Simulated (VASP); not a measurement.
Here is a VASP 6.6.1 calculation.

Contents of INCAR:

```
  ALGO = Normal
  EDIFF = 1E-7
  ENCUT = 520
  GGA = PE
  ISIF = 2
  ISMEAR = 0
  LASPH = True
  LCHARG = False
  LREAL = False
  LWAVE = False
  NBANDS = 14
  NELM = 100
  PREC = Accurate
  SIGMA = 0.1
```

KPOINTS

```
k-points
0
Gamma
  16 12 6
```

Contents of POSCAR:

```
Br
1.0
    2.5909960022      0.0000000000      0.0000000000
    0.0000000000      3.3682208456      0.0000000000
    0.0000000000      0.0000000000      8.9299228728
Br
2
Direct
    0.0000000000      0.0000000000      0.0000000000
    0.5000000000      0.5000000000      0.5000000000
```

Potentials or basis: VASP PAW PBE potentials, release 64 (Br).

Command:

```console
$ cat potpaw_PBE.64/Br/POTCAR > POTCAR
$ mpirun -np 1 vasp_std > vasp.out
```

Task: Estimate the pressure.

Result: 0.6 GPa.

Task: Estimate the band gap on the k mesh.

Result: Zero (band 7 reaches 2.90 eV, above the bottom of band 8 at -2.67 eV).

Stress tensor (GPa, compression positive):
```
 0.78  0.00  0.00
 0.00  0.92  0.00
 0.00  0.00 -0.01
```

Caveat: the cell differs from its parent crystal (biaxial strain in the a-b plane: -1.0 %, then relaxed in part); this functional lacks dispersion, which binds the layers, so the pressure and a relaxed spacing across them are unreliable.

The PBE single point behind this (2 atoms in its input) needed 2.9 min (wall time) on one MPI rank of Intel Xeon Platinum 8375C (Ice Lake). The host was shared, so the time is rough.
